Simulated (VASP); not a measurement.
# YCo5: what a Hubbard U does to the moments

Aim: follow the moments of YCo5 as U grows. The starting structure is a measured crystal structure from the Crystallography Open Database. The reference starts from ferromagnetic moments.

Method: Kohn-Sham DFT with plane waves and PAW; PBEsol, PBEsol+U (Co d 1 eV), PBEsol+U (Co d 2 eV) and PBEsol+U (Co d 4 eV), in VASP 6.6.1.

## Step 1: Set-up

The structure is hexagonal, space group P6/mmm (No. 191). Conventional cell: a = 4.942 Å, b = 4.942 Å, c = 3.976 Å, α = 90.00°, β = 90.00°, γ = 120.00°. Nearest to Y lie 18 Co at 2.85 to 3.17 Å. Nearest to Co lie 8 Co at 2.45 to 2.47 Å and 4 Y at 3.17 Å. Nearest to Co lie 9 Co at 2.45 to 2.85 Å and 3 Y at 2.85 Å. Farther neighbours are not listed.

As a file:

```cif
data_structure
_symmetry_space_group_name_H-M 'P6/mmm'
_symmetry_Int_Tables_number 191
_cell_length_a 4.9420
_cell_length_b 4.9420
_cell_length_c 3.9760
_cell_angle_alpha 90.000
_cell_angle_beta 90.000
_cell_angle_gamma 120.000
_cell_volume 84.10
loop_
_atom_site_label
_atom_site_type_symbol
_atom_site_symmetry_multiplicity
_atom_site_Wyckoff_symbol
_atom_site_fract_x
_atom_site_fract_y
_atom_site_fract_z
_atom_site_occupancy
Y1 Y 1 a 0.00000 0.00000 0.00000 1
Co1 Co 3 g 0.00000 0.50000 0.50000 1
Co2 Co 2 c 0.66667 0.33333 0.00000 1
```

## Step 2: Run with PBEsol

PBEsol restores the gradient expansion of exchange and is tuned for the cells of solids.

INCAR reads:

```
SYSTEM = YCo5
PREC = Accurate
ENCUT = 400
EDIFF = 1E-06
NELM = 150
ISMEAR = 1
SIGMA = 0.1
LREAL = .FALSE.
ALGO = Normal
GGA = PS
NBANDS = 37
ISPIN = 2
MAGMOM = 0 2 2 2 2 2
LMAXMIX = 4
LORBIT = 11
LWAVE = .FALSE.
LCHARG = .FALSE.
KPAR = 4
```

POSCAR reads:

```
YCo5
1.0
    4.9420000000      0.0000000000      0.0000000000
   -2.4710000000      4.2798975455      0.0000000000
    0.0000000000      0.0000000000      3.9760000000
Y Co
1 5
Direct
    0.0000000000      0.0000000000      0.0000000000
    0.0000000000      0.5000000000      0.5000000000
    0.5000000000      0.5000000000      0.5000000000
    0.5000000000      0.0000000000      0.5000000000
    0.6666666667      0.3333333333      0.0000000000
    0.3333333333      0.6666666667      0.0000000000
```

KPOINTS reads:

```
Automatic mesh
0
Gamma
6 6 8
0 0 0
```

Potentials, in the order of the species: Y_sv and Co (PBE family, release 64).

Launch:

```bash
> mpirun -np 4 vasp_std
```

Output:

```text
[banner, memory and clock lines left out]
running    4 mpi-ranks, on    1 nodes
 distrk:  each k-point on    1 cores,    4 groups
 distr:  one band on    1 cores,    1 groups

 POSCAR found type information on POSCAR Y Co
 POSCAR found :  2 types and       6 ions
|                                                                             |
|               ----> ADVICE to this user running VASP <----                  |
|                                                                             |
|     You enforced a specific xc type in the INCAR file but a different       |
|     [... a line on the potential file left out ...]
|     I HOPE YOU KNOW WHAT YOU ARE DOING!                                     |
|                                                                             |

 LDA part: xc-table for (Slater+PW92), standard interpolation
 POSCAR, INCAR and KPOINTS ok, starting setup
 FFT: planning ... GRIDC
 FFT: planning ... GRID_SOFT
 FFT: planning ... GRID
 WAVECAR not read
 entering main loop
       N       E                     dE             d eps       ncg     rms          rms(c)
DAV:   1     0.386953877160E+03    0.38695E+03   -0.21321E+04  5180   0.157E+03
DAV:   2    -0.200585342716E+02   -0.40701E+03   -0.39257E+03  5180   0.379E+02
DAV:   3    -0.511842464875E+02   -0.31126E+02   -0.28069E+02  5750   0.124E+02
DAV:   4    -0.530975373522E+02   -0.19133E+01   -0.18840E+01  8179   0.255E+01
DAV:   5    -0.531431358353E+02   -0.45598E-01   -0.45539E-01  7191   0.347E+00    0.534E+01
DAV:   6    -0.566878178783E+02   -0.35447E+01   -0.11801E+02  5754   0.125E+02    0.356E+01
DAV:   7    -0.588810121070E+02   -0.21932E+01   -0.70308E+01  6241   0.162E+02    0.441E+01
DAV:   8    -0.458466573075E+02    0.13034E+02   -0.30377E+01  6731   0.817E+01    0.176E+01
DAV:   9    -0.459959791082E+02   -0.14932E+00   -0.53227E+00  6931   0.252E+01    0.165E+01
DAV:  10    -0.458951789274E+02    0.10080E+00   -0.97096E-01  6764   0.139E+01    0.999E+00
DAV:  11    -0.459380805622E+02   -0.42902E-01   -0.52952E-01  6502   0.842E+00    0.588E+00
DAV:  12    -0.458823545770E+02    0.55726E-01   -0.15906E-01  8019   0.794E+00    0.138E+00
DAV:  13    -0.458849044147E+02   -0.25498E-02   -0.47126E-02  6885   0.222E+00    0.101E+00
DAV:  14    -0.458840406231E+02    0.86379E-03   -0.95228E-03  6711   0.204E+00    0.320E-01
DAV:  15    -0.458842873064E+02   -0.24668E-03   -0.17199E-03  6725   0.458E-01    0.230E-01
DAV:  16    -0.458842110428E+02    0.76264E-04   -0.34421E-04  7600   0.283E-01    0.119E-01
DAV:  17    -0.458842790318E+02   -0.67989E-04   -0.11321E-04  7472   0.149E-01    0.928E-02
DAV:  18    -0.458842656553E+02    0.13376E-04   -0.20224E-05  7207   0.802E-02    0.433E-02
DAV:  19    -0.458842618450E+02    0.38102E-05   -0.19604E-05  7597   0.631E-02    0.134E-02
DAV:  20    -0.458842615667E+02    0.27832E-06   -0.28906E-06  3813   0.184E-02
   1 F= -.45884262E+02 E0= -.45883308E+02  d E =-.286046E-02  mag=     7.2975
```

The job ended after 57 s (4 MPI ranks of Intel Xeon Platinum 8375C at 2.90GHz (Ice Lake), shared host; peak memory 1.1 GiB).

The logs omit lines about the potential files and the build; timing stands in the text.

From OUTCAR (step 2):

```text
ion  position               nearest neighbor table
   1  0.000  0.000  0.000-   5 2.85   6 2.85   6 2.85   5 2.85   5 2.85   6 2.85   2 3.17   3 3.17
                             2 3.17   2 3.17   2 3.17   3 3.17   3 3.17   3 3.17   4 3.17   4 3.17
   2  0.000  0.500  0.500-   5 2.45   6 2.45   5 2.45   6 2.45   4 2.47   4 2.47   3 2.47   3 2.47
                             1 3.17   1 3.17   1 3.17   1 3.17
   3  0.500  0.500  0.500-   5 2.45   6 2.45   5 2.45   6 2.45   4 2.47   4 2.47   2 2.47   2 2.47
                             1 3.17   1 3.17   1 3.17   1 3.17
   4  0.500  0.000  0.500-   5 2.45   6 2.45   5 2.45   6 2.45   2 2.47   3 2.47   3 2.47   2 2.47
                             1 3.17   1 3.17   1 3.17   1 3.17
   5  0.667  0.333  0.000-   4 2.45   4 2.45   2 2.45   2 2.45   3 2.45   3 2.45   6 2.85   1 2.85
                             6 2.85   1 2.85   1 2.85   6 2.85
   6  0.333  0.667  0.000-   4 2.45   4 2.45   2 2.45   2 2.45   3 2.45   3 2.45   5 2.85   1 2.85
                             5 2.85   1 2.85   1 2.85   5 2.85

  LATTYP: Found a hexagonal cell.
 ALAT       =     4.9420000000
 C/A-ratio  =     0.8045325779

 Subroutine GETGRP returns: Found 24 space group operations
 (whereof 24 operations were pure point group operations)

The static configuration has the point symmetry D_6h.

 Found     35 irreducible k-points:

   k-points           NKPTS =     35   k-points in BZ     NKDIM =     35   number of bands    NBANDS=     37

   dimension x,y,z NGX =    32 NGY =   32 NGZ =   28
   dimension x,y,z NGXF=    64 NGYF=   64 NGZF=   56

   ENCUT  =  400.0 eV  29.40 Ry    5.42 a.u.   8.06  8.06  6.48*2*pi/ulx,y,z

   NELECT =      56.0000    total number of electrons

 k-points in reciprocal lattice and weights: Automatic mesh
   0.00000000  0.00000000  0.00000000       0.003
   0.16666667 -0.00000000  0.00000000       0.021
   0.33333333  0.00000000  0.00000000       0.021
   0.50000000  0.00000000  0.00000000       0.010
   0.16666667  0.16666667  0.00000000       0.021
   0.33333333  0.16666667  0.00000000       0.042
   0.33333333  0.33333333  0.00000000       0.007
   0.00000000  0.00000000  0.12500000       0.007
   0.16666667 -0.00000000  0.12500000       0.042
[...]
0.33333333  0.16666667  0.50000000       0.042
   0.33333333  0.33333333  0.50000000       0.007

 average (electrostatic) potential at core
       1 -32.1333       2 -80.7332       3 -80.7332       4 -80.7332       5 -80.7211
       6 -80.7211

 E-fermi :   7.5541

 spin component 1
 k-point     1 :       0.0000    0.0000    0.0000
  band No.  band energies     occupation
    ...
     26       6.2136      1.00000
     27       6.2136      1.00000
     28       7.0613      1.00000
     29       7.0716      1.00000
     30       7.0716      1.00000
     31       8.5286     -0.00000
     32       8.7331     -0.00000
     33       8.7331     -0.00000
     34       8.9818     -0.00000
     35       9.6047      0.00000
    ...

 k-point     2 :       0.1667   -0.0000    0.0000
  band No.  band energies     occupation
    ...
     27       6.1908      1.00000
     28       6.7104      1.00000
     29       6.8000      1.00000
     30       7.0720      1.00000
     31       7.2677      1.00020
     32       8.6695     -0.00000
     33       8.7612     -0.00000
     34       9.1649     -0.00000
     35      10.1642      0.00000
     36      10.2622      0.00000
    ...

 k-point     3 :       0.3333    0.0000    0.0000
  band No.  band energies     occupation
    ...
     27       6.1206      1.00000
     28       6.1244      1.00000
     29       6.2678      1.00000
     30       6.4467      1.00000
     31       7.0731      1.00000
     32       7.9538     -0.00000
     33       8.7210     -0.00000
     34       9.4283     -0.00000
     35      10.2455      0.00000
     36      10.4966      0.00000
    ...

 k-point     4 :       0.5000    0.0000    0.0000
  band No.  band energies     occupation
    ...
     27       6.0612      1.00000
     28       6.0700      1.00000
     29       6.1039      1.00000
     30       6.2000      1.00000
     31       7.0738      1.00000
     32       7.6798     -0.03530
     33       8.8010     -0.00000
     34       9.5437     -0.00000
     35      10.1497      0.00000
     36      10.5204      0.00000
    ...

 k-point     5 :       0.1667    0.1667    0.0000
  band No.  band energies     occupation
    ...
     27       6.1363      1.00000
     28       6.2743      1.00000
     29       6.3431      1.00000
     30       6.8263      1.00000
     31       7.0724      1.00000
     32       7.6006      0.14978
     33       9.1194     -0.00000
     34       9.4028     -0.00000
     35      10.2185      0.00000
     36      10.4840      0.00000
    ...

 k-point     6 :       0.3333    0.1667    0.0000
  band No.  band energies     occupation
    ...
     28       6.0541      1.00000
     29       6.1345      1.00000
     30       6.3783      1.00000
     31       7.0728      1.00000
     32       7.1297      1.00000
     33       9.1648     -0.00000
     34       9.7035      0.00000
     35      10.2515      0.00000
     36      10.4550      0.00000
     37      11.1109      0.00000

  Total       -4.9204990     -4.9204990     -5.6899272      0.0000000      0.0000000      0.0000000
  in kB      -93.7426528    -93.7426528   -108.4013775      0.0000000      0.0000000      0.0000000
  external PRESSURE =     -98.6288944 kB  Pullay stress =       0.0000000 kB

  energy-cutoff  :      400.00
  volume of cell :       84.10
      direct lattice vectors                 reciprocal lattice vectors
     4.942000000  0.000000000  0.000000000     0.202347228  0.116825226  0.000000000
    -2.471000000  4.279897545  0.000000000     0.000000000  0.233650453  0.000000000
     0.000000000  0.000000000  3.976000000     0.000000000  0.000000000  0.251509054

 POSITION                                       TOTAL-FORCE (eV/Angst)
 -----------------------------------------------------------------------------------
      0.00000      0.00000      0.00000        -0.000000      0.000000      0.000000
     -1.23550      2.13995      1.98800        -0.000000      0.000000      0.000000
      1.23550      2.13995      1.98800        -0.000000      0.000000      0.000000
      2.47100      0.00000      1.98800        -0.000000      0.000000      0.000000
      2.47100      1.42663      0.00000         0.000000     -0.000000      0.000000
     -0.00000      2.85327      0.00000        -0.000000      0.000000     -0.000000
 -----------------------------------------------------------------------------------
    total drift:                               -0.000000      0.000000     -0.000000

  FREE ENERGIE OF THE ION-ELECTRON SYSTEM (eV)
  ---------------------------------------------------
  free  energy   TOTEN  =       -45.8842615667 eV

  energy  without entropy=      -45.8814011068  energy(sigma->0) =      -45.88330808

 total charge
# of ion       s       p       d       f       tot
--------------------------------------------------
    1        2.228   6.406   1.017   0.048   9.699
    2        0.508   0.471   7.221   0.000   8.199
    3        0.508   0.471   7.221   0.000   8.199
    4        0.508   0.471   7.221   0.000   8.199
    5        0.504   0.455   7.252   0.000   8.211
    6        0.504   0.455   7.252   0.000   8.211
--------------------------------------------------
tot          4.759   8.728  37.182   0.048  50.718

 magnetization (x)
# of ion       s       p       d       f       tot
--------------------------------------------------
    1       -0.013  -0.077  -0.214  -0.002  -0.306
    2       -0.004  -0.031   1.610   0.000   1.574
    3       -0.004  -0.031   1.610   0.000   1.574
    4       -0.004  -0.031   1.610   0.000   1.574
    5        0.003  -0.036   1.568   0.000   1.535
    6        0.003  -0.036   1.568   0.000   1.535
--------------------------------------------------
tot         -0.018  -0.242   7.750  -0.002   7.488

[... 6 further parts left out ...]
```

The PAW data sets were made with PBE, which is usual practice but a small mismatch for other functionals. At this level the cell is under a tension of 9.9 GPa, so at these settings it is away from equilibrium.

PBEsol: the moments inside the Co spheres have a mean size of 1.56 μB, and the cell carries 7.30 μB, with no gap.

## Step 3: Run with PBEsol+U (Co d 1 eV)

The U is chosen by hand, not computed for this crystal, and pushes the named shell towards whole occupations. Against step 2 the input has LDAU = .TRUE., LDAUTYPE = 2, LDAUL = -1 2, LDAUU = 0 1, LDAUJ = 0 0, LDAUPRINT = 1 and LASPH = .TRUE..

INCAR, as its differences from that of step 2:

```diff
@@ -13,2 +13,9 @@
 MAGMOM = 0 2 2 2 2 2
+LDAU = .TRUE.
+LDAUTYPE = 2
+LDAUL = -1 2
+LDAUU = 0 1
+LDAUJ = 0 0
+LDAUPRINT = 1
+LASPH = .TRUE.
 LMAXMIX = 4
```

POSCAR is that of step 2.

KPOINTS is that of step 2.

Launch:

```bash
> mpirun -np 4 vasp_std
```

Output:

```text
[banner, memory and clock lines left out]
running    4 mpi-ranks, on    1 nodes
[...]
[... a notice as in an earlier step ...]

 LDA part: xc-table for (Slater+PW92), standard interpolation
 POSCAR, INCAR and KPOINTS ok, starting setup
[...]
entering main loop
       N       E                     dE             d eps       ncg     rms          rms(c)
DAV:   1     0.391542679593E+03    0.39154E+03   -0.21386E+04  5180   0.157E+03
DAV:   2    -0.148991185250E+02   -0.40644E+03   -0.39159E+03  5180   0.377E+02
DAV:   3    -0.463121721275E+02   -0.31413E+02   -0.28332E+02  5703   0.126E+02
DAV:   4    -0.481616584616E+02   -0.18495E+01   -0.18228E+01  8176   0.250E+01
[...]
DAV:  18    -0.416637444885E+02   -0.29559E-04   -0.53025E-05  7439   0.111E-01    0.299E-02
DAV:  19    -0.416637424247E+02    0.20638E-05   -0.17047E-05  6459   0.646E-02    0.172E-02
DAV:  20    -0.416637423586E+02    0.66083E-07   -0.60653E-06  5767   0.429E-02
   1 F= -.41663742E+02 E0= -.41662583E+02  d E =-.347883E-02  mag=     7.5888
```

Elapsed: 69 s, on 4 MPI ranks; peak memory 1.1 GiB; 4.5 min of CPU time.

OUTCAR, selected parts (step 3):

```text
  Total       -4.5222789     -4.5222789     -5.7469687      0.0000000     -0.0000000      0.0000000
  in kB      -86.1559810    -86.1559810   -109.4881021      0.0000000     -0.0000000      0.0000000
  external PRESSURE =     -93.9333547 kB  Pullay stress =       0.0000000 kB

 POSITION                                       TOTAL-FORCE (eV/Angst)
 -----------------------------------------------------------------------------------
      0.00000      0.00000      0.00000        -0.000000      0.000000      0.000000
     -1.23550      2.13995      1.98800        -0.000000      0.000000      0.000000
      1.23550      2.13995      1.98800        -0.000000      0.000000      0.000000
      2.47100      0.00000      1.98800        -0.000000      0.000000      0.000000
      2.47100      1.42663      0.00000        -0.000000     -0.000000      0.000000
     -0.00000      2.85327      0.00000         0.000000      0.000000     -0.000000
 -----------------------------------------------------------------------------------
    total drift:                               -0.000000      0.000000     -0.000000

  FREE ENERGIE OF THE ION-ELECTRON SYSTEM (eV)
  ---------------------------------------------------
  free  energy   TOTEN  =       -41.6637423586 eV

  energy  without entropy=      -41.6602635249  energy(sigma->0) =      -41.66258275

 magnetization (x)
# of ion       s       p       d       f       tot
--------------------------------------------------
    1       -0.015  -0.099  -0.270  -0.004  -0.387
    2       -0.006  -0.043   1.729   0.000   1.679
    3       -0.006  -0.043   1.729   0.000   1.679
    4       -0.006  -0.043   1.729   0.000   1.679
    5        0.002  -0.052   1.665   0.000   1.615
    6        0.002  -0.052   1.665   0.000   1.615
--------------------------------------------------
tot         -0.030  -0.333   8.248  -0.004   7.881

[... 2 parts as in an earlier step ...]

[... 1 further part left out ...]
[key lines of the parts left out:]
E-fermi :   7.6126
```

PBEsol+U (Co d 1 eV): the moments inside the Co spheres have a mean size of 1.65 μB, and the cell carries 7.59 μB, with no gap.

## Step 4: Run with PBEsol+U (Co d 2 eV)

Against step 2 the input has LDAU = .TRUE., LDAUTYPE = 2, LDAUL = -1 2, LDAUU = 0 2, LDAUJ = 0 0, LDAUPRINT = 1 and LASPH = .TRUE..

INCAR, as its differences from that of step 3:

```diff
@@ -16,3 +16,3 @@
 LDAUL = -1 2
-LDAUU = 0 1
+LDAUU = 0 2
 LDAUJ = 0 0
```

POSCAR is that of step 3.

KPOINTS is that of step 3.

Launch:

```bash
> mpirun -np 4 vasp_std
```

Output:

```text
[... set-up lines as in an earlier step ...]
 entering main loop
       N       E                     dE             d eps       ncg     rms          rms(c)
DAV:   1     0.395985013895E+03    0.39599E+03   -0.21453E+04  5180   0.157E+03
DAV:   2    -0.992121575614E+01   -0.40591E+03   -0.39065E+03  5180   0.376E+02
DAV:   3    -0.416046650314E+02   -0.31683E+02   -0.28684E+02  5692   0.127E+02
DAV:   4    -0.433914197391E+02   -0.17868E+01   -0.17620E+01  8165   0.245E+01
[...]
DAV:  20    -0.376173917159E+02   -0.54440E-05   -0.33638E-05  6242   0.753E-02    0.143E-02
DAV:  21    -0.376173934456E+02   -0.17297E-05   -0.43864E-06  5508   0.305E-02    0.101E-02
DAV:  22    -0.376173940012E+02   -0.55564E-06   -0.20910E-06  3856   0.297E-02
   1 F= -.37617394E+02 E0= -.37616373E+02  d E =-.306215E-02  mag=     7.7163
```

Run time: 74 s. Hardware: 4 MPI ranks; peak memory 1.1 GiB.

(Part 1 of 2 ends here.)

[Lines on the potential files, build, host, timing and source positions are cut from VASP's logs without a mark.]

[Logs are printed without paths, hosts, clocks, repeated set-up lines and the standing remarks that a program may print on its own settings, such as how far it seeks lower states.]

[Hosts, paths, dates, database ids (printed as entryN), source tags and the programs' standing remarks are cut or masked in the printed files.]
